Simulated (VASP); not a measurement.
# Ta2O5 (I4mm) in VASP: single point with PBEsol

Aim: the single point of Ta2O5 with PBEsol.

All numbers are computed with VASP 6.6.1; they aren't measurements. Logs are shortened: lines on timing, memory, paths and dates and some standing lists are left out, and cuts for length are marked.

## (1) The cell of the first run

Symmetry: I4mm, No. 107, tetragonal system. Conventional cell: a = 5.241 Å, b = 5.241 Å, c = 9.583 Å, α = 90.00°, β = 90.00°, γ = 90.00°. Within 2.1 Å of Ta (site symmetry 4mm) lie 5 O at 1.58 to 2.02 Å. Within 2.5 Å of Ta (site symmetry 4mm) lie 5 O at 1.88 to 1.92 Å. O (site symmetry 4mm) has 2 Ta at 1.58 to 1.88 Å within 2.1 Å. O (site symmetry m) has 2 Ta at 1.92 to 2.02 Å within 2.5 Å.

## (2) Single point, PBEsol (atom 1 (Ta) moved +0.300 Å towards its neighbour atom 2 (Ta) at 3.769 Å)

The input, INCAR:

```
SYSTEM = Ta2O5
PREC     = Accurate       ! precision mode
ENCUT    = 520            ! plane-wave cutoff, eV
EDIFF    = 1E-6           ! SCF threshold, eV
ISMEAR   = 0              ! smearing method
SIGMA    = 0.05           ! smearing width, eV
LREAL    = .FALSE.        ! projectors in reciprocal space
LASPH    = .TRUE.         ! aspherical terms in the spheres
NELM     = 60             ! most SCF steps
ALGO     = Normal         ! electronic algorithm
ISIF     = 2              ! what is computed and relaxed
LWAVE    = .FALSE.        ! write WAVECAR
LCHARG   = .TRUE.         ! write CHGCAR
GGA      = PS             ! functional
LELF     = .TRUE.         ! ELF
LVHAR    = .TRUE.       
NBANDS   = 35             ! bands
```

The input, KPOINTS:

```
regular mesh
0
G
  8 8 8
  0 0 0
```

The input, POSCAR:

```
Ta2O5
1.0
   -2.6203667672      2.6203667672      4.7914434112
    2.6203667672     -2.6203667672      4.7914434112
    2.6203667672      2.6203667672     -4.7914434112
Ta O
2 5
Direct
    0.1653323682      0.1653323682      0.0000000000
    0.8033618254      0.8033618254      0.0000000000
    0.0000000000      0.0000000000      0.0000000000
    0.5000000000      0.0000000000      0.0000000000
    0.0000000000      0.5000000000      0.0000000000
    0.0000000000      0.0000000000      0.5000000000
    0.5000000000      0.5000000000      0.5000000000
```

Potentials or basis: VASP PAW PBE potentials, release 64 (Ta_pv, O).

On the command line:

```bash
$ cat potpaw_PBE.64/Ta_pv/POTCAR potpaw_PBE.64/O/POTCAR > POTCAR
$ mpirun -np 1 vasp_std > vasp.out
```

OUTCAR:

```text
SYSTEM = Ta2O5
   PREC = Accurate
   ENCUT = 520
   EDIFF = 1E-6
   ISMEAR = 0
   LREAL = .FALSE.
   LASPH = .TRUE.
   NELM = 60
   ISIF = 2
   GGA = PS

 ion  position               nearest neighbor table
   1  0.165  0.165  0.000-   3 1.58   4 2.02   5 2.02   7 2.02   6 2.02   2 3.47
   2  0.803  0.803  0.000-   3 1.88   4 1.92   5 1.92   6 1.92   7 1.92   1 3.47
   3  0.000  0.000  0.000-   1 1.58   2 1.88
   4  0.500  0.000  0.000-   2 1.92   1 2.02
   5  0.000  0.500  0.000-   2 1.92   1 2.02
   6  0.000  0.000  0.500-   2 1.92   1 2.02
   7  0.500  0.500  0.500-   2 1.92   1 2.02

  LATTYP: Found a body centered tetragonal cell.
 ALAT       =     5.2407335344
 C/A-ratio  =     1.8285392225

  Lattice vectors:

 A1 = (  -2.6203667672,   2.6203667672,   4.7914434112)
 A2 = (   2.6203667672,  -2.6203667672,   4.7914434112)
 A3 = (   2.6203667672,   2.6203667672,  -4.7914434112)

Analysis of symmetry for initial positions (statically):
=====================================================================
 Subroutine PRICEL returns:
 Original cell was already a primitive cell.

 Routine SETGRP: Setting up the symmetry group for a
 body centered tetragonal supercell.

 Subroutine GETGRP returns: Found  8 space group operations
 (whereof  8 operations were pure point group operations)
 out of a pool of 16 trial point group operations.

The static configuration has the point symmetry C_4v.

Analysis of symmetry for dynamics (positions and initial velocities):
=====================================================================
 Subroutine PRICEL returns:
 Original cell was already a primitive cell.

 Routine SETGRP: Setting up the symmetry group for a
 body centered tetragonal supercell.

 Subroutine GETGRP returns: Found  8 space group operations
 (whereof  8 operations were pure point group operations)
 out of a pool of 16 trial point group operations.

The dynamic configuration has the point symmetry C_4v.

 Subroutine INISYM returns: Found  8 space group operations
 (whereof  8 operations are pure point group operations),
 and found     1 'primitive' translations

----------------------------------------------------------------------------------------

                                     Primitive cell

  volume of cell :     131.5984

  direct lattice vectors                    reciprocal lattice vectors
    -2.620366767  2.620366767  4.791443411     0.000000000  0.190812983  0.104352688
     2.620366767 -2.620366767  4.791443411     0.190812983  0.000000000  0.104352688
     2.620366767  2.620366767 -4.791443411     0.190812983  0.190812983  0.000000000

  length of vectors
     6.057274466  6.057274466  6.057274466     0.217483512  0.217483512  0.269850309

  position of ions in fractional coordinates (direct lattice)
     0.165332368  0.165332368  0.000000000
     0.803361825  0.803361825  0.000000000
     0.000000000  0.000000000  0.000000000
     0.500000000  1.000000000  0.000000000
     1.000000000  0.500000000  0.000000000
     0.000000000  0.000000000  0.500000000
     0.500000000  0.500000000  0.500000000

  ion indices of the primitive-cell ions
   primitive index   ion index
                 1           1
                 2           2
                 3           3
                 4           4
                 5           5
                 6           6
                 7           7

----------------------------------------------------------------------------------------

 KPOINTS: regular mesh

Automatic generation of k-mesh.
 Grid dimensions read from file:
 generate k-points for:    8    8    8

 Generating k-lattice:

  Cartesian coordinates                     Fractional coordinates (reciprocal lattice)
     0.000000000  0.023851623  0.013044086     0.125000000 -0.000000000  0.000000000
     0.023851623  0.000000000  0.013044086    -0.000000000  0.125000000  0.000000000
     0.023851623  0.023851623  0.000000000     0.000000000  0.000000000  0.125000000

  Length of vectors
     0.027185439  0.027185439  0.033731289

  Shift w.r.t. Gamma in fractional coordinates (k-lattice)
     0.000000000  0.000000000  0.000000000

 Subroutine IBZKPT returns following result:
 ===========================================

 Found     59 irreducible k-points:

 Following reciprocal coordinates:
            Coordinates               Weight
  0.000000  0.000000  0.000000      1.000000
  0.125000 -0.000000  0.000000      8.000000
  0.250000 -0.000000  0.000000      8.000000
  0.375000 -0.000000  0.000000      8.000000
  0.500000 -0.000000  0.000000      4.000000
  0.125000  0.125000  0.000000      8.000000
[... 16 lines left out ...]
  0.250000  0.125000  0.125000     16.000000
  0.375000  0.125000  0.125000      8.000000
 [... further k-points ...]
   k-points           NKPTS =     59   k-points in BZ     NKDIM =     59   number of bands    NBANDS=     35
   number of dos      NEDOS =    301   number of ions     NIONS =      7
   total plane-waves  NPLWV = 110592
   dimension x,y,z NGX =    48 NGY =   48 NGZ =   48
   dimension x,y,z NGXF=    96 NGYF=   96 NGZF=   96
   ions per type =               2   5
   NGX,Y,Z   is equivalent  to a cutoff of  13.17, 13.17, 13.17 a.u.
   NGXF,Y,Z  is equivalent  to a cutoff of  26.35, 26.35, 26.35 a.u.
 SYSTEM =  Ta2O5
   PREC   = accura    normal or accurate (medium, high low for compatibility)
   ISTART =      0    job   : 0-new  1-cont  2-samecut
   ICHARG =      2    charge: 1-file 2-atom 10-const
   ISPIN  =      1    spin polarized calculation?
   LNONCOLLINEAR =      F non collinear calculations
   LSORBIT =      F    spin-orbit coupling
   LASPH  =      T    aspherical Exc in radial PAW
   ENCUT  =  520.0 eV  38.22 Ry    6.18 a.u.  11.26 11.26 11.26*2*pi/ulx,y,z
   NELM   =     60;   NELMIN=  2; NELMDL= -5     # of ELM steps
   EDIFF  = 0.1E-05   stopping-criterion for ELM
   LREAL  =      F    real-space projection
   EDIFFG = 0.1E-04   stopping-criterion for IOM
   NSW    =      0    number of steps for IOM
   IBRION =     -1    ionic relax: 0-MD 1-quasi-New 2-CG
   NFREE  =      0    steps in history (QN), initial steepest desc. (CG)
   ISIF   =      2    stress and relaxation
   ISYM   =      2    0-nonsym 1-usesym 2-fastsym
   POTIM  = 0.5000    time-step for ionic-motion
   TEBEG  =    0.0;   TEEND  =   0.0 temperature during run
   PSTRESS=    0.0 pullay stress
   NELECT =      52.0000    total number of electrons
   NUPDOWN=      -1.0000    fix difference up-down
   EMIN   =  10.00;   EMAX   =-10.00  energy-range for DOS
   EFERMI =   0.00;   METHOD = LEGACY
   ISMEAR =     0;   SIGMA  =   0.05  broadening in eV -4-tet -1-fermi 0-gaus
   EFERMI_NEDOS =   21; number of points for ismear=-14 and -15
   IALGO  =     38    algorithm
   IMIX   =      4    mixing-type and parameters
     AMIX     =   0.40;   BMIX     =  1.00
     AMIX_MAG =   1.60;   BMIX_MAG =  1.00
  volume/ion in A,a.u.               =      18.80       126.87
  Fermi-wavevector in a.u.,A,eV,Ry     =   1.201321  2.270168 19.635552  1.443172
  Thomas-Fermi vector in A             =   2.337133
   LORBIT       =      0    0 simple, 1 ext, 2 COOP (PROOUT), +10 PAW based schemes
   GGA     = PS    functional components
   LHFCALC =     F    Hartree Fock is set to
   AEXX    =    0.0000 exact exchange contribution
   IVDW    =     0    specifies the selected vdW correction
   LEPSILON=     F    determine dielectric tensor
   LRPA    =     F    only Hartree local field effects (RPA)
 non-spin polarized calculation
 Gauss-broadening in eV      SIGMA  =   0.05
  energy-cutoff  :      520.00
  volume of cell :      131.60
 maximum number of plane-waves:      3572
 NGX is ok and might be reduce to    48
   NGX = 23   NGY = 23   NGZ = 23

 number of electron      52.0000005 magnetization

 Free energy of the ion-electron system (eV)
  ---------------------------------------------------
  ext. energy  EPLUGINS =         0.00000000
  ---------------------------------------------------
  free energy    TOTEN  =       -67.26894055 eV

  energy without entropy =      -67.26894055  energy(sigma->0) =      -67.26894055

 E-fermi :   0.6441     XC(G=0):  -8.2009

 val. band max:        0.3072914504   @ k =   0.0000   0.0000   0.0000
 cond. band min:       1.3317951200   @ k =   0.0000   0.0000   0.0000
 fundamental gap:      1.0245036696
 Fermi energy:         0.6440979928

 k-point     1 :       0.0000    0.0000    0.0000
  band No.  band energies     occupation
      1     -36.4714      2.00000
      2     -35.2646      2.00000
      3     -34.9909      2.00000
      4     -34.9909      2.00000
      5     -34.8850      2.00000
      6     -34.8850      2.00000
[... 27 lines left out ...]
     34       7.0680      0.00000
     35       7.0680      0.00000

 k-point     2 :       0.1250   -0.0000    0.0000
  band No.  band energies     occupation
      1     -36.4713      2.00000
      2     -35.2651      2.00000
      3     -34.9894      2.00000
      4     -34.9892      2.00000
      5     -34.8867      2.00000
      6     -34.8866      2.00000
[... 27 lines left out ...]
     34       6.8657      0.00000
     35       6.9466      0.00000

 k-point     3 :       0.2500   -0.0000    0.0000
  band No.  band energies     occupation
      1     -36.4709      2.00000
      2     -35.2663      2.00000
      3     -34.9853      2.00000
      4     -34.9849      2.00000
      5     -34.8910      2.00000
      6     -34.8907      2.00000
[... 27 lines left out ...]
     34       6.4080      0.00000
     35       6.6296      0.00000
[... 723 lines left out ...]
 k-point    23 :       0.2500    0.1250    0.1250
  band No.  band energies     occupation
      1     -36.4703      2.00000
      2     -35.2671      2.00000
      3     -34.9941      2.00000
      4     -34.9838      2.00000
      5     -34.8924      2.00000
      6     -34.8825      2.00000
[... 27 lines left out ...]
     34       6.0425      0.00000
     35       6.3578      0.00000

 k-point    24 :       0.3750    0.1250    0.1250
  band No.  band energies     occupation
      1     -36.4702      2.00000
      2     -35.2673      2.00000
      3     -34.9902      2.00000
      4     -34.9898      2.00000
      5     -34.8866      2.00000
      6     -34.8863      2.00000
[... 27 lines left out ...]
     34       5.9271      0.00000
     35       6.0806      0.00000

 [... further k-points ...]

------------------------ aborting loop because EDIFF is reached ----------------------------------------

  FORCE on cell =-STRESS in cart. coord.  units (eV):
  Direction    XX          YY          ZZ          XY          YZ          ZX
  --------------------------------------------------------------------------------------
  -------------------------------------------------------------------------------------
  Total       -5.4013148     -5.4013148     28.7032080      0.0000000     -0.0000000      0.0000000
  in kB      -65.7596594    -65.7596594    349.4543901      0.0000000     -0.0000000      0.0000000
  external PRESSURE =      72.6450238 kB  Pullay stress =       0.0000000 kB

 VOLUME and BASIS-vectors are now :
 -----------------------------------------------------------------------------
  energy-cutoff  :      520.00
  volume of cell :      131.60
      direct lattice vectors                 reciprocal lattice vectors
    -2.620366767  2.620366767  4.791443411     0.000000000  0.190812983  0.104352688
     2.620366767 -2.620366767  4.791443411     0.190812983  0.000000000  0.104352688
     2.620366767  2.620366767 -4.791443411     0.190812983  0.190812983  0.000000000

 POSITION                                       TOTAL-FORCE (eV/Angst)
 -----------------------------------------------------------------------------------
      0.00000      0.00000      1.58436         0.000000      0.000000     23.265572
      0.00000      0.00000      7.69853        -0.000000     -0.000000     -4.338216
      0.00000      0.00000      0.00000         0.000000      0.000000    -15.030391
     -1.31018      1.31018      2.39572         0.450955     -0.450955     -0.974241
      1.31018     -1.31018      2.39572        -0.450955      0.450955     -0.974241
      1.31018      1.31018     -2.39572         0.450955      0.450955     -0.974241
      1.31018      1.31018      2.39572        -0.450955     -0.450955     -0.974241
 -----------------------------------------------------------------------------------
    total drift:                                0.000001      0.000001     -0.000455

  FREE ENERGIE OF THE ION-ELECTRON SYSTEM (eV)
  ---------------------------------------------------
  free  energy   TOTEN  =       -67.2689405515 eV

  energy  without entropy=      -67.2689405515  energy(sigma->0) =      -67.26894055
```

It took 3.1 min on 1 thread of Intel Xeon Platinum 8559C (Emerald Rapids), shared host; peak memory 0.44 GiB.

Results:

| Item | Value |
| --- | --- |
| Free energy | -67.2689 eV |
| Pressure | 7.3 GPa |
| Largest force | 23.266 eV/Å |
| Band gap on the k mesh | 1.02 eV |

Forces on the atoms (eV/Å):
```
Ta    0.000   0.000  23.266
Ta    0.000   0.000  -4.338
O     0.000   0.000 -15.030
O     0.451  -0.451  -0.974
O    -0.451   0.451  -0.974
O     0.451   0.451  -0.974
O    -0.451  -0.451  -0.974
```

Stress tensor (GPa, compression positive):
```
-6.58  0.00  0.00
 0.00 -6.58  0.00
 0.00  0.00 34.95
```

Levels at points of the mesh, in eV from the valence-band top:
```
           k point  band 23  band 24  band 25  band 26  band 27  band 28  band 29  band 30
(0.00, 0.00, 0.00)    -1.42    -1.16    -1.16     0.00     1.02     1.97     1.97     2.50
(0.50, 0.00, 0.00)    -2.85    -2.11    -0.83    -0.77     2.61     2.81     3.27     3.87
(0.50, 0.50, 0.00)    -2.56    -2.42    -2.23    -2.21     1.97     3.27     3.60     3.91
(0.50, 0.50, 0.50)    -1.47    -1.24    -1.24     0.00     1.26     3.94     3.94     4.40
```

Caveat: the cell differs from its parent crystal (atom 1 (Ta) moved +0.300 Å towards its neighbour atom 2 (Ta) at 3.769 Å); the stress differs along the axes, from -7 to 35 GPa; the PAW data sets were made with another functional, which shifts forces and pressure a little; spin-orbit coupling is left out, which moves the levels of the heavy elements.
